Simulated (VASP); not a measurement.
# CrB (Cmcm) in VASP: single point with r2SCAN+D3(BJ)

Aim: the single point of CrB with r2SCAN+D3(BJ).

All numbers are computed with VASP 6.6.1; they aren't measurements. Logs are shortened: lines on timing, memory, paths and dates and some standing lists are left out, and cuts for length are marked.

**1. The cell of the first run**

Symmetry: Cmcm, No. 63, orthorhombic system. The conventional cell has a = 2.969 Å, b = 7.858 Å, c = 2.932 Å, α = 90.00°, β = 90.00°, γ = 90.00°. Cr (site symmetry m2m) has 7 B at 2.18 to 2.28 Å and 6 Cr at 2.66 to 2.70 Å within 2.9 Å. B (site symmetry m2m) has 2 B at 1.79 Å and 7 Cr at 2.18 to 2.28 Å within 2.4 Å.

**2. Single point, r2SCAN+D3(BJ), collinear spin, antiferromagnetic start**

POSCAR

```
CrB
1.0
    4.2000930000      0.0000000000      0.0000000000
   -3.1507160987      2.7773673279      0.0000000000
    0.0000000000      0.0000000000      2.9320000000
Cr B
2 2
Direct
    0.8555000000      0.1445000000      0.2500000000
    0.1445000000      0.8555000000      0.7500000000
    0.5650000000      0.4350000000      0.2500000000
    0.4350000000      0.5650000000      0.7500000000
```

INCAR.step1

```
SYSTEM = CrB
PREC = Accurate
ENCUT = 520
ISMEAR = -1
SIGMA = 0.1
LREAL = .FALSE.
LASPH = .TRUE.
NELM = 150
ISPIN = 2
MAGMOM = 3 -3 0 0
LMAXMIX = 4
NBANDS = 27
GGA = PE
ALGO = Normal
EDIFF = 1E-4
LWAVE = .TRUE.
LCHARG = .FALSE.
```

INCAR.step2

```
SYSTEM = CrB
PREC = Accurate
ENCUT = 520
EDIFF = 1E-6
ISMEAR = -1
SIGMA = 0.1
LREAL = .FALSE.
LASPH = .TRUE.
NELM = 150
ALGO = Normal
ISIF = 2
LWAVE = .FALSE.
LCHARG = .FALSE.
ISPIN = 2
MAGMOM = 3 -3 0 0
LORBIT = 11
LMAXMIX = 4
METAGGA = R2SCAN
LMIXTAU = .TRUE.
IVDW = 12
VDW_S6 = 1.0
VDW_S8 = 0.78981345
VDW_A1 = 0.49484001
VDW_A2 = 5.73083694
NBANDS = 27
ISTART = 1
```

KPOINTS

```
regular mesh
0
G
  9 9 9
  0 0 0
```

Potentials or basis: VASP PAW PBE potentials, release 64 (Cr_pv, B).

Launch:

```console
> cat potpaw_PBE.64/Cr_pv/POTCAR potpaw_PBE.64/B/POTCAR > POTCAR
> cp INCAR.step1 INCAR
> mpirun -np 1 vasp_std > vasp.out
> cp INCAR.step2 INCAR
> mpirun -np 1 vasp_std > vasp.out
```

OUTCAR:

```text
SYSTEM = CrB
   PREC = Accurate
   ENCUT = 520
   EDIFF = 1E-6
   ISMEAR = -1
   LREAL = .FALSE.
   LASPH = .TRUE.
   NELM = 150
   ISIF = 2
   ISPIN = 2
   LORBIT = 11
   METAGGA = R2SCAN
   IVDW = 12
   ISTART = 1
 IVDW          = 12

 ion  position               nearest neighbor table
   1  0.855  0.145  0.250-   4 2.18   4 2.18   4 2.18   4 2.18   3 2.22   3 2.22   3 2.28   2 2.66
                             2 2.66   2 2.66   2 2.66   2 2.70   2 2.70
   2  0.145  0.855  0.750-   3 2.18   3 2.18   3 2.18   3 2.18   4 2.22   4 2.22   4 2.28   1 2.66
                             1 2.66   1 2.66   1 2.66   1 2.70   1 2.70
   3  0.565  0.435  0.250-   4 1.79   4 1.79   2 2.18   2 2.18   2 2.18   2 2.18   1 2.22   1 2.22
                             1 2.28
   4  0.435  0.565  0.750-   3 1.79   3 1.79   1 2.18   1 2.18   1 2.18   1 2.18   2 2.22   2 2.22
                             2 2.28

  LATTYP: Found a base centered orthorhombic cell.
 ALAT       =     2.9690000261
 B/A-ratio  =     2.6466823545
 C/A-ratio  =     0.9875378829

  Lattice vectors:

 A1 = (   4.2000930000,   0.0000000000,   0.0000000000)
 A2 = (  -3.1507160987,   2.7773673279,   0.0000000000)
 A3 = (   0.0000000000,   0.0000000000,   2.9320000000)

Analysis of symmetry for initial positions (statically):
=====================================================================
 Subroutine PRICEL returns:
 Original cell was already a primitive cell.

 Routine SETGRP: Setting up the symmetry group for a
 base centered orthorhombic supercell.

 Subroutine GETGRP returns: Found  8 space group operations
 (whereof  4 operations were pure point group operations)
 out of a pool of  8 trial point group operations.

The static configuration has the point symmetry C_2h.
 The point group associated with its full space group is D_2h.

Analysis of symmetry for dynamics (positions and initial velocities):
=====================================================================
 Subroutine PRICEL returns:
 Original cell was already a primitive cell.

 Routine SETGRP: Setting up the symmetry group for a
 base centered orthorhombic supercell.

 Subroutine GETGRP returns: Found  8 space group operations
 (whereof  4 operations were pure point group operations)
 out of a pool of  8 trial point group operations.

The dynamic configuration has the point symmetry C_2h.
 The point group associated with its full space group is D_2h.

Analysis of structural, dynamic, and magnetic symmetry:
=====================================================================
 Subroutine PRICEL returns:
 Original cell was already a primitive cell.

 Routine SETGRP: Setting up the symmetry group for a
 base centered orthorhombic supercell.

 Subroutine GETGRP returns: Found  8 space group operations
 (whereof  4 operations were pure point group operations)
 out of a pool of  8 trial point group operations.

The overall configuration has the point symmetry C_2h.
 The point group associated with its full space group is D_2h.

 Subroutine INISYM returns: Found  8 space group operations
 (whereof  4 operations are pure point group operations),
 and found     1 'primitive' translations

----------------------------------------------------------------------------------------

                                     Primitive cell

  volume of cell :      34.2024

  direct lattice vectors                    reciprocal lattice vectors
     4.200093000  0.000000000  0.000000000     0.238089966  0.270095310  0.000000000
    -3.150716099  2.777367328  0.000000000     0.000000000  0.360053202  0.000000000
     0.000000000  0.000000000  2.932000000     0.000000000  0.000000000  0.341064120

  length of vectors
     4.200093000  4.200093000  2.932000000     0.360053202  0.360053202  0.341064120

  position of ions in fractional coordinates (direct lattice)
     0.855500000  0.144500000  0.250000000
     0.144500000  0.855500000  0.750000000
     0.565000000  0.435000000  0.250000000
     0.435000000  0.565000000  0.750000000

  ion indices of the primitive-cell ions
   primitive index   ion index
                 1           1
                 2           2
                 3           3
                 4           4

----------------------------------------------------------------------------------------

 KPOINTS: regular mesh

Automatic generation of k-mesh.
 Grid dimensions read from file:
 generate k-points for:    9    9    9

 Generating k-lattice:

  Cartesian coordinates                     Fractional coordinates (reciprocal lattice)
     0.026454441  0.030010590  0.000000000     0.111111111  0.000000000  0.000000000
     0.000000000  0.040005911  0.000000000     0.000000000  0.111111111  0.000000000
     0.000000000  0.000000000  0.037896013     0.000000000  0.000000000  0.111111111

  Length of vectors
     0.040005911  0.040005911  0.037896013

  Shift w.r.t. Gamma in fractional coordinates (k-lattice)
     0.000000000  0.000000000  0.000000000

 Subroutine IBZKPT returns following result:
 ===========================================

 Found    125 irreducible k-points:

 Following reciprocal coordinates:
            Coordinates               Weight
  0.000000  0.000000  0.000000      1.000000
  0.111111  0.000000  0.000000      4.000000
  0.222222  0.000000  0.000000      4.000000
  0.333333  0.000000  0.000000      4.000000
  0.444444  0.000000  0.000000      4.000000
  0.111111  0.111111  0.000000      2.000000
[... 16 lines left out ...]
 -0.333333  0.333333  0.000000      2.000000
  0.444444  0.444444  0.000000      2.000000
 [... further k-points ...]
   k-points           NKPTS =    125   k-points in BZ     NKDIM =    125   number of bands    NBANDS=     27
   number of dos      NEDOS =    301   number of ions     NIONS =      4
   total plane-waves  NPLWV =  24576
   dimension x,y,z NGX =    32 NGY =   32 NGZ =   24
   dimension x,y,z NGXF=    64 NGYF=   64 NGZF=   48
   ions per type =               2   2
   NGX,Y,Z   is equivalent  to a cutoff of  12.67, 12.67, 13.61 a.u.
   NGXF,Y,Z  is equivalent  to a cutoff of  25.33, 25.33, 27.22 a.u.
 SYSTEM =  CrB
   PREC   = accura    normal or accurate (medium, high low for compatibility)
   ISTART =      1    job   : 0-new  1-cont  2-samecut
   ICHARG =      0    charge: 1-file 2-atom 10-const
   ISPIN  =      2    spin polarized calculation?
   LNONCOLLINEAR =      F non collinear calculations
   LSORBIT =      F    spin-orbit coupling
   LASPH  =      T    aspherical Exc in radial PAW
   ENCUT  =  520.0 eV  38.22 Ry    6.18 a.u.   7.81  7.81  5.45*2*pi/ulx,y,z
   NELM   =    150;   NELMIN=  2; NELMDL=  0     # of ELM steps
   EDIFF  = 0.1E-05   stopping-criterion for ELM
   LREAL  =      F    real-space projection
   EDIFFG = 0.1E-04   stopping-criterion for IOM
   NSW    =      0    number of steps for IOM
   IBRION =     -1    ionic relax: 0-MD 1-quasi-New 2-CG
   NFREE  =      0    steps in history (QN), initial steepest desc. (CG)
   ISIF   =      2    stress and relaxation
   ISYM   =      2    0-nonsym 1-usesym 2-fastsym
   POTIM  = 0.5000    time-step for ionic-motion
   TEBEG  =    0.0;   TEEND  =   0.0 temperature during run
   PSTRESS=    0.0 pullay stress
   NELECT =      30.0000    total number of electrons
   NUPDOWN=      -1.0000    fix difference up-down
   EMIN   =  10.00;   EMAX   =-10.00  energy-range for DOS
   EFERMI =   0.00;   METHOD = LEGACY
   ISMEAR =    -1;   SIGMA  =   0.10  broadening in eV -4-tet -1-fermi 0-gaus
   EFERMI_NEDOS =   21; number of points for ismear=-14 and -15
   IALGO  =     38    algorithm
   IMIX   =      4    mixing-type and parameters
     AMIX     =   0.40;   BMIX     =  1.00
     AMIX_MAG =   1.60;   BMIX_MAG =  1.00
  volume/ion in A,a.u.               =       8.55        57.70
  Fermi-wavevector in a.u.,A,eV,Ry     =   1.567099  2.961388 33.413191  2.455800
  Thomas-Fermi vector in A             =   2.669329
   LORBIT       =     11    0 simple, 1 ext, 2 COOP (PROOUT), +10 PAW based schemes
   METAGGA = R2SCAN    functional components
   LHFCALC =     F    Hartree Fock is set to
   AEXX    =    0.0000 exact exchange contribution
   IVDW    =    12    specifies the selected vdW correction
   LEPSILON=     F    determine dielectric tensor
   LRPA    =     F    only Hartree local field effects (RPA)
 spin polarized calculation
  energy-cutoff  :      520.00
  volume of cell :       34.20
 maximum number of plane-waves:       957
   NGX = 15   NGY = 15   NGZ = 11

 number of electron      29.9999996 magnetization      -0.0000000

 number of electron      29.9999996 magnetization       0.0000000

 Free energy of the ion-electron system (eV)
  ---------------------------------------------------
  ext. energy  EPLUGINS =         0.00000000
  ---------------------------------------------------
  free energy    TOTEN  =       -46.42530281 eV

  energy without entropy =      -46.33906082  energy(sigma->0) =      -46.38218181

 E-fermi :  10.6927     XC(G=0): -14.7336

 val. band max:       10.6862078439   @ k =   0.3333   0.0000   0.2222
 cond. band min:      10.6933743554   @ k =  -0.2222   0.1111   0.1111
 fundamental gap:      0.0071665115
 Fermi energy:        10.6927218108

 spin component 1

 k-point     1 :       0.0000    0.0000    0.0000
  band No.  band energies     occupation
      1     -34.5776      1.00000
      2     -34.4075      1.00000
      3     -34.3981      1.00000
      4     -34.2843      1.00000
      5     -34.1932      1.00000
      6     -34.1657      1.00000
[... 19 lines left out ...]
     26      19.9958      0.00000
     27      21.2371      0.00000

 k-point     2 :       0.1111    0.0000    0.0000
  band No.  band energies     occupation
      1     -34.5727      1.00000
      2     -34.4178      1.00000
      3     -34.4000      1.00000
      4     -34.2974      1.00000
      5     -34.1975      1.00000
      6     -34.1655      1.00000
[... 652 lines left out ...]
 k-point    24 :       0.4444    0.4444    0.0000
  band No.  band energies     occupation
      1     -34.4727      1.00000
      2     -34.3801      1.00000
      3     -34.3611      1.00000
      4     -34.3341      1.00000
      5     -34.2641      1.00000
      6     -34.2495      1.00000
[... 19 lines left out ...]
     26      19.3997      0.00000
     27      20.3640      0.00000

 [... further k-points ...]

 spin component 2

 k-point     1 :       0.0000    0.0000    0.0000
  band No.  band energies     occupation
      1     -34.5776      1.00000
      2     -34.4075      1.00000
      3     -34.3981      1.00000
      4     -34.2843      1.00000
      5     -34.1932      1.00000
      6     -34.1657      1.00000
[... 19 lines left out ...]
     26      19.9958      0.00000
     27      21.2371      0.00000

 k-point     2 :       0.1111    0.0000    0.0000
  band No.  band energies     occupation
      1     -34.5727      1.00000
      2     -34.4178      1.00000
      3     -34.4000      1.00000
      4     -34.2974      1.00000
      5     -34.1975      1.00000
      6     -34.1655      1.00000
[... 652 lines left out ...]
 k-point    24 :       0.4444    0.4444    0.0000
  band No.  band energies     occupation
      1     -34.4727      1.00000
      2     -34.3801      1.00000
      3     -34.3611      1.00000
      4     -34.3341      1.00000
      5     -34.2641      1.00000
      6     -34.2495      1.00000
[... 19 lines left out ...]
     26      19.3997      0.00000
     27      20.3640      0.00000

 [... further k-points ...]

------------------------ aborting loop because EDIFF is reached ----------------------------------------

 Edisp (eV)   -0.71930

 E8    (eV) :    -0.2261

  FORCE on cell =-STRESS in cart. coord.  units (eV):
  Direction    XX          YY          ZZ          XY          YZ          ZX
  --------------------------------------------------------------------------------------
  -------------------------------------------------------------------------------------
  Total      -2.89452    -3.55433    -2.98888    -0.29081    -0.00000    -0.00000
  in kB    -135.59121  -166.49898  -140.01129   -13.62265    -0.00000    -0.00000
  external pressure =     -147.37 kB  Pullay stress =        0.00 kB

 VOLUME and BASIS-vectors are now :
 -----------------------------------------------------------------------------
  energy-cutoff  :      520.00
  volume of cell :       34.20
      direct lattice vectors                 reciprocal lattice vectors
     4.200093000  0.000000000  0.000000000     0.238089966  0.270095310  0.000000000
    -3.150716099  2.777367328  0.000000000     0.000000000  0.360053202  0.000000000
     0.000000000  0.000000000  2.932000000     0.000000000  0.000000000  0.341064120

 POSITION                                       TOTAL-FORCE (eV/Angst)
 -----------------------------------------------------------------------------------
      3.13790      0.40133      0.73300         0.011159     -0.004216      0.000000
     -2.08852      2.37604      2.19900        -0.011159      0.004216      0.000000
      1.00249      1.20815      0.73300         0.001447     -0.000547      0.000000
      0.04689      1.56921      2.19900        -0.001447      0.000547      0.000000
 -----------------------------------------------------------------------------------
    total drift:                                0.000000     -0.000000      0.000000

  FREE ENERGIE OF THE ION-ELECTRON SYSTEM (eV)
  ---------------------------------------------------
  free  energy   TOTEN  =       -47.1446000413 eV

  energy  without entropy=      -47.0583580532  energy(sigma->0) =      -47.10147905

 total charge

# of ion       s       p       d       tot
------------------------------------------
    1        0.477   6.431   4.286  11.195
    2        0.477   6.431   4.286  11.195
    3        0.709   1.259   0.000   1.969
    4        0.709   1.259   0.000   1.969
--------------------------------------------------
tot          2.373  15.381   8.573  26.327

 magnetization (x)

# of ion       s       p       d       tot
------------------------------------------
    1        0.000   0.000   0.002   0.002
    2       -0.000  -0.000  -0.002  -0.002
    3        0.000   0.000   0.000   0.000
    4       -0.000  -0.000   0.000  -0.000
--------------------------------------------------
tot          0.000   0.000   0.000   0.000
```

Wall time 4.3 min (1 thread of Intel Xeon 6975P-C (Granite Rapids), shared host); peak memory 0.33 GiB.

Results:

| Quantity | Value |
| --- | --- |
| Free energy | -47.1446 eV |
| Pressure | -14.7 GPa |
| Largest force | 0.012 eV/Å |
| Band gap on the k mesh | zero (filled and empty bands overlap) |
| Net moment | 0.00 μB per cell |
| Valence electrons inside the program's atomic spheres | Cr 11.20; B 1.97 |
| Dispersion energy per atom | -0.180 eV |

Forces on the atoms (eV/Å):
```
Cr   0.011 -0.004  0.000
Cr  -0.011  0.004  0.000
B    0.001 -0.001  0.000
B   -0.001  0.001  0.000
```

Stress tensor (GPa, compression positive):
```
-13.56  -1.36   0.00
 -1.36 -16.65   0.00
  0.00   0.00 -14.00
```

Caveat: the starting moments collapsed, and a magnetic state may lie lower; three body term missing; the PAW data sets were made with another functional, which shifts forces and pressure a little; pairwise dispersion overbinds metals, which lowers pressure and volume.
